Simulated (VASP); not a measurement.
# ThGeO4 (I4_1/amd) in VASP: electric field gradients with r2SCAN

Aim: the electric field gradients of ThGeO4 with r2SCAN.

Program: VASP 6.6.1. These are calculated values, not measurements. Logs are shortened: lines on timing, memory, paths and dates and some standing lists are left out, and cuts for length are marked.

## (1) The cell of the first run

It takes space group I4_1/amd (No. 141, tetragonal). The conventional cell has a = 7.230 Å, b = 7.230 Å, c = 6.539 Å, α = 90.00°, β = 90.00°, γ = 90.00°. Th (site symmetry -4m2) has 8 O at 2.34 to 2.49 Å within 3.1 Å. Within 2.3 Å of Ge (site symmetry -4m2) lie 4 O at 1.77 Å. Within 2.5 Å of O (site symmetry m) lie 1 Ge at 1.77 Å and 2 Th at 2.34 to 2.49 Å.

## (2) Electric field gradients, r2SCAN

File POSCAR:

```
ThGeO4
1.0
   -3.6150000000      3.6150000000      3.2695000000
    3.6150000000     -3.6150000000      3.2695000000
    3.6150000000      3.6150000000     -3.2695000000
Th Ge O
2 2 8
Direct
    0.0000000000      0.0000000000      0.0000000000
    0.7500000000      0.2500000000      0.5000000000
    0.5000000000      0.5000000000      0.0000000000
    0.2500000000      0.7500000000      0.5000000000
    0.5051433633      0.3216785245      0.1834648389
    0.0716785245      0.3882136856      0.3165351611
    0.1382136856      0.3216785245      0.8165351611
    0.0716785245      0.7551433633      0.6834648389
    0.2448566367      0.9283214755      0.3165351611
    0.6783214755      0.4948566367      0.8165351611
    0.6117863144      0.9283214755      0.6834648389
    0.6783214755      0.8617863144      0.1834648389
```

File INCAR.step1:

```
SYSTEM = ThGeO4
ALGO = Normal
EDIFF = 1E-4
ENCUT = 520
GGA = PE
ISMEAR = -1
LASPH = .TRUE.
LCHARG = .FALSE.
LREAL = .FALSE.
LWAVE = .TRUE.
NBANDS = 62
NELM = 100
PREC = Accurate
SIGMA = 0.02
```

File INCAR.step2:

```
SYSTEM = ThGeO4
ALGO = Normal
EDIFF = 1E-8
ENCUT = 520
ISIF = 2
ISMEAR = -1
ISTART = 1
LASPH = .TRUE.
LCHARG = .FALSE.
LEFG = .TRUE.
LMIXTAU = .TRUE.
LREAL = .FALSE.
LWAVE = .FALSE.
METAGGA = R2SCAN
NBANDS = 62
NELM = 100
PREC = Accurate
SIGMA = 0.02
```

File KPOINTS:

```
k-points
0
G
  5 5 5
  0 0 0
```

Potentials or basis: VASP PAW PBE potentials, release 64 (Th, Ge_d, O).

Launch:

```console
$ cat potpaw_PBE.64/Th/POTCAR potpaw_PBE.64/Ge_d/POTCAR potpaw_PBE.64/O/POTCAR > POTCAR
$ cp INCAR.step1 INCAR
$ mpirun -np 1 vasp_std > vasp.out
$ cp INCAR.step2 INCAR
$ mpirun -np 1 vasp_std > vasp.out
```

OUTCAR:

```text
SYSTEM = ThGeO4
   EDIFF = 1E-8
   ENCUT = 520
   ISIF = 2
   ISMEAR = -1
   ISTART = 1
   LASPH = .TRUE.
   LREAL = .FALSE.
   METAGGA = R2SCAN
   NELM = 100
   PREC = Accurate

 ion  position               nearest neighbor table
   1  0.000  0.000  0.000-   6 2.34  11 2.34   9 2.34   8 2.34   5 2.49  10 2.49  12 2.49   7 2.49
                             3 3.27   3 3.27
   2  0.750  0.250  0.500-   7 2.34  12 2.34  10 2.34   5 2.34   8 2.49   9 2.49   6 2.49  11 2.49
                             4 3.27   4 3.27
   3  0.500  0.500  0.000-   5 1.77  10 1.77   7 1.77  12 1.77   1 3.27   1 3.27
   4  0.250  0.750  0.500-   8 1.77   9 1.77   6 1.77  11 1.77   2 3.27   2 3.27
   5  0.505  0.322  0.183-   3 1.77   2 2.34   1 2.49
   6  0.072  0.388  0.317-   4 1.77   1 2.34   2 2.49
   7  0.138  0.322  0.817-   3 1.77   2 2.34   1 2.49
   8  0.072  0.755  0.683-   4 1.77   1 2.34   2 2.49
   9  0.245  0.928  0.317-   4 1.77   1 2.34   2 2.49
  10  0.678  0.495  0.817-   3 1.77   2 2.34   1 2.49
  11  0.612  0.928  0.683-   4 1.77   1 2.34   2 2.49
  12  0.678  0.862  0.183-   3 1.77   2 2.34   1 2.49

  LATTYP: Found a body centered tetragonal cell.
 ALAT       =     7.2300000000
 C/A-ratio  =     0.9044260028

  Lattice vectors:

 A1 = (  -3.6150000000,   3.6150000000,   3.2695000000)
 A2 = (   3.6150000000,  -3.6150000000,   3.2695000000)
 A3 = (   3.6150000000,   3.6150000000,  -3.2695000000)

Analysis of symmetry for initial positions (statically):
=====================================================================
 Subroutine PRICEL returns:
 Original cell was already a primitive cell.

 Routine SETGRP: Setting up the symmetry group for a
 body centered tetragonal supercell.

 Subroutine GETGRP returns: Found 16 space group operations
 (whereof  8 operations were pure point group operations)
 out of a pool of 16 trial point group operations.

The static configuration has the point symmetry D_2d.
 The point group associated with its full space group is D_4h.

Analysis of symmetry for dynamics (positions and initial velocities):
=====================================================================
 Subroutine PRICEL returns:
 Original cell was already a primitive cell.

 Routine SETGRP: Setting up the symmetry group for a
 body centered tetragonal supercell.

 Subroutine GETGRP returns: Found 16 space group operations
 (whereof  8 operations were pure point group operations)
 out of a pool of 16 trial point group operations.

The dynamic configuration has the point symmetry D_2d.
 The point group associated with its full space group is D_4h.

 Subroutine INISYM returns: Found 16 space group operations
 (whereof  8 operations are pure point group operations),
 and found     1 'primitive' translations

----------------------------------------------------------------------------------------

                                     Primitive cell

  volume of cell :     170.9062

  direct lattice vectors                    reciprocal lattice vectors
    -3.615000000  3.615000000  3.269500000     0.000000000  0.138312586  0.152928582
     3.615000000 -3.615000000  3.269500000     0.138312586  0.000000000  0.152928582
     3.615000000  3.615000000 -3.269500000     0.138312586  0.138312586  0.000000000

  length of vectors
     6.068449575  6.068449575  6.068449575     0.206197776  0.206197776  0.195603536

  position of ions in fractional coordinates (direct lattice)
     0.000000000  0.000000000  0.000000000
     0.750000000  0.250000000  0.500000000
     0.500000000  0.500000000  0.000000000
     0.250000000  0.750000000  0.500000000
     0.505143363  0.321678525  0.183464839
     0.071678525  0.388213686  0.316535161
     0.138213686  0.321678525  0.816535161
     0.071678525  0.755143363  0.683464839
     0.244856637  0.928321475  0.316535161
     0.678321475  0.494856637  0.816535161
     0.611786314  0.928321475  0.683464839
     0.678321475  0.861786314  0.183464839

[... 102 lines left out ...]
  Thomas-Fermi vector in A             =   2.495160
   LORBIT       =      0    0 simple, 1 ext, 2 COOP (PROOUT), +10 PAW based schemes
   METAGGA = R2SCAN    functional components
   LHFCALC =     F    Hartree Fock is set to
   AEXX    =    0.0000 exact exchange contribution
   IVDW    =     0    specifies the selected vdW correction
   LEPSILON=     F    determine dielectric tensor
   LRPA    =     F    only Hartree local field effects (RPA)
 non-spin polarized calculation
  energy-cutoff  :      520.00
  volume of cell :      170.91
 maximum number of plane-waves:      4618
 NGX is ok and might be reduce to    48
   NGX = 23   NGY = 23   NGZ = 23

 number of electron      99.9999991 magnetization

 Free energy of the ion-electron system (eV)
  ---------------------------------------------------
  ext. energy  EPLUGINS =         0.00000000
  ---------------------------------------------------
  free energy    TOTEN  =      -258.84237450 eV

  energy without entropy =     -258.84237450  energy(sigma->0) =     -258.84237450

 E-fermi :   2.9839     XC(G=0): -11.0961

 val. band max:        2.4577318449   @ k =  -0.4000   0.4000   0.4000
 cond. band min:       7.0507081570   @ k =   0.0000   0.0000   0.0000
 fundamental gap:      4.5929763121
 Fermi energy:         2.9838891756

 k-point     1 :       0.0000    0.0000    0.0000
  band No.  band energies     occupation
      1     -34.8763      2.00000
      2     -34.8000      2.00000
      3     -21.3848      2.00000
      4     -21.3848      2.00000
      5     -21.3817      2.00000
      6     -21.3817      2.00000
[... 1159 lines left out ...]
     61       9.2166      0.00000
     62       9.2166      0.00000

------------------------ aborting loop because EDIFF is reached ----------------------------------------

  FORCE on cell =-STRESS in cart. coord.  units (eV):
  Direction    XX          YY          ZZ          XY          YZ          ZX
  --------------------------------------------------------------------------------------
  -------------------------------------------------------------------------------------
  Total        1.7276755      1.7276755      1.7548413      0.0000000      0.0000000      0.0000000
  in kB       16.1962630     16.1962630     16.4509312      0.0000000      0.0000000      0.0000000
  external PRESSURE =      16.2811524 kB  Pullay stress =       0.0000000 kB

 VOLUME and BASIS-vectors are now :
 -----------------------------------------------------------------------------
  energy-cutoff  :      520.00
  volume of cell :      170.91
      direct lattice vectors                 reciprocal lattice vectors
    -3.615000000  3.615000000  3.269500000     0.000000000  0.138312586  0.152928582
     3.615000000 -3.615000000  3.269500000     0.138312586  0.000000000  0.152928582
     3.615000000  3.615000000 -3.269500000     0.138312586  0.138312586  0.000000000

 POSITION                                       TOTAL-FORCE (eV/Angst)
 -----------------------------------------------------------------------------------
      0.00000      0.00000      0.00000         0.000000      0.000000      0.000000
      0.00000      3.61500      1.63475         0.000000      0.000000     -0.000000
      0.00000      0.00000      3.26950        -0.000000      0.000000     -0.000000
      3.61500      0.00000      1.63475         0.000000      0.000000      0.000000
      0.00000      1.32645      2.10346         0.000000     -0.319863      0.276933
      2.28855      0.00000      0.46871         0.319863      0.000000      0.276933
      3.61500      2.28855     -1.16604        -0.000000      0.319863      0.276933
      4.94145      0.00000      0.46871        -0.319863      0.000000      0.276933
      3.61500     -1.32645      2.80079        -0.000000      0.319863     -0.276933
      2.28855      3.61500      1.16604         0.319863      0.000000     -0.276933
      3.61500      1.32645      2.80079         0.000000     -0.319863     -0.276933
      1.32645      0.00000      4.43554        -0.319863      0.000000     -0.276933
 -----------------------------------------------------------------------------------
    total drift:                                0.000000     -0.000000      0.000000

  FREE ENERGIE OF THE ION-ELECTRON SYSTEM (eV)
  ---------------------------------------------------
  free  energy   TOTEN  =      -258.8423745006 eV

  energy  without entropy=     -258.8423745006  energy(sigma->0) =     -258.84237450

 Electric field gradients (V/A^2)
---------------------------------------------------------------------
 ion       V_xx      V_yy      V_zz      V_xy      V_xz      V_yz
---------------------------------------------------------------------
   1     -16.149   -16.149    32.298    -0.000    -0.000    -0.000
   2     -16.149   -16.149    32.298    -0.000    -0.000    -0.000
   3      28.029    28.029   -56.059     0.005     0.004     0.004
   4      28.029    28.029   -56.059     0.005     0.004     0.004
   5     -46.053    18.926    27.127    -0.001     0.000   -64.254
   6      18.926   -46.054    27.128    -0.000    64.253     0.001
   7     -46.054    18.926    27.128    -0.000     0.001    64.253
   8      18.926   -46.053    27.127    -0.001   -64.254     0.000
   9     -46.053    18.926    27.127    -0.001     0.000   -64.254
  10      18.926   -46.053    27.127    -0.001   -64.254     0.000
  11     -46.054    18.926    27.128    -0.000     0.001    64.253
  12      18.926   -46.054    27.128    -0.000    64.253     0.001
---------------------------------------------------------------------

 Electric field gradients after diagonalization (V/A^2)
 (convention: |V_zz| > |V_xx| > |V_yy|)
----------------------------------------------------------------------
 ion       V_xx      V_yy      V_zz     asymmetry (V_yy - V_xx)/ V_zz
----------------------------------------------------------------------
   1     -16.149   -16.149    32.298       0.000
   2     -16.149   -16.149    32.298       0.000
   3      28.034    28.025   -56.059       0.000
   4      28.034    28.025   -56.059       0.000
   5     -46.053   -41.358    87.411       0.054
   6     -46.054   -41.357    87.411       0.054
   7     -46.054   -41.357    87.411       0.054
   8     -46.053   -41.358    87.411       0.054
   9     -46.053   -41.358    87.411       0.054
  10     -46.053   -41.358    87.411       0.054
  11     -46.054   -41.357    87.411       0.054
  12     -46.054   -41.357    87.411       0.054
----------------------------------------------------------------------

           NMR quadrupolar parameters

 Cq : quadrupolar parameter    Cq=e*Q*V_zz/h
 eta: asymmetry parameters     (V_yy - V_xx)/ V_zz
 Q  : nuclear electric quadrupole moment in mb (millibarn)
----------------------------------------------------------------------
 ion       Cq(MHz)       eta       Q (mb)
----------------------------------------------------------------------
   1       0.078       0.000       1.000
   2       0.078       0.000       1.000
   3      -0.136       0.000       1.000
   4      -0.136       0.000       1.000
   5       0.211       0.054       1.000
   6       0.211       0.054       1.000
   7       0.211       0.054       1.000
   8       0.211       0.054       1.000
   9       0.211       0.054       1.000
  10       0.211       0.054       1.000
  11       0.211       0.054       1.000
  12       0.211       0.054       1.000
----------------------------------------------------------------------
```

It took 22 min on 1 thread of Intel Xeon Platinum 8375C at 2.90GHz (Ice Lake), shared host; peak memory 0.47 GiB.

Results:

```
Free energy                             : -258.8424 eV
Pressure                                : 1.6 GPa
Largest force                           : 0.423 eV/Å
Band gap on the k mesh                  : 4.59 eV (least direct gap 4.76 eV)
Largest electric field gradient by atom : Th +32.3; Ge -56.1; O +87.4 V/Å²
```

Forces on the atoms (eV/Å):
```
Th   0.000  0.000  0.000
Th   0.000  0.000  0.000
Ge   0.000  0.000  0.000
Ge   0.000  0.000  0.000
O    0.000 -0.320  0.277
O    0.320  0.000  0.277
O    0.000  0.320  0.277
O   -0.320  0.000  0.277
O    0.000  0.320 -0.277
O    0.320  0.000 -0.277
O    0.000 -0.320 -0.277
O   -0.320  0.000 -0.277
```

Levels at points of the mesh, in eV from the valence-band top:
```csv
k point,band 46,band 47,band 48,band 49,band 50,band 51,band 52,band 53,band 54,band 55
"(0.00, 0.00, 0.00)",-0.59,-0.42,-0.25,-0.17,-0.17,4.59,6.09,6.09,6.39,6.45
```

Electric field gradients, principal values (V/Å²):
| atom | least | middle | greatest (by size) |
| --- | --- | --- | --- |
| 1 Th | -16.149 | -16.149 | 32.298 |
| 2 Th | -16.149 | -16.149 | 32.298 |
| 3 Ge | 28.025 | 28.034 | -56.059 |
| 4 Ge | 28.025 | 28.034 | -56.059 |
| 5 O | -41.358 | -46.053 | 87.411 |
| 6 O | -41.357 | -46.054 | 87.411 |
| 7 O | -41.357 | -46.054 | 87.411 |
| 8 O | -41.358 | -46.053 | 87.411 |
| 9 O | -41.358 | -46.053 | 87.411 |
| 10 O | -41.358 | -46.053 | 87.411 |
| 11 O | -41.357 | -46.054 | 87.411 |
| 12 O | -41.357 | -46.054 | 87.411 |

Caveat: without QUAD_EFG the Cq values of the log hold for a quadrupole moment of 1 mb, not for the nuclei; the PAW data sets were made with another functional, which shifts forces and pressure a little; spin-orbit coupling is left out, which moves the levels of the heavy elements.
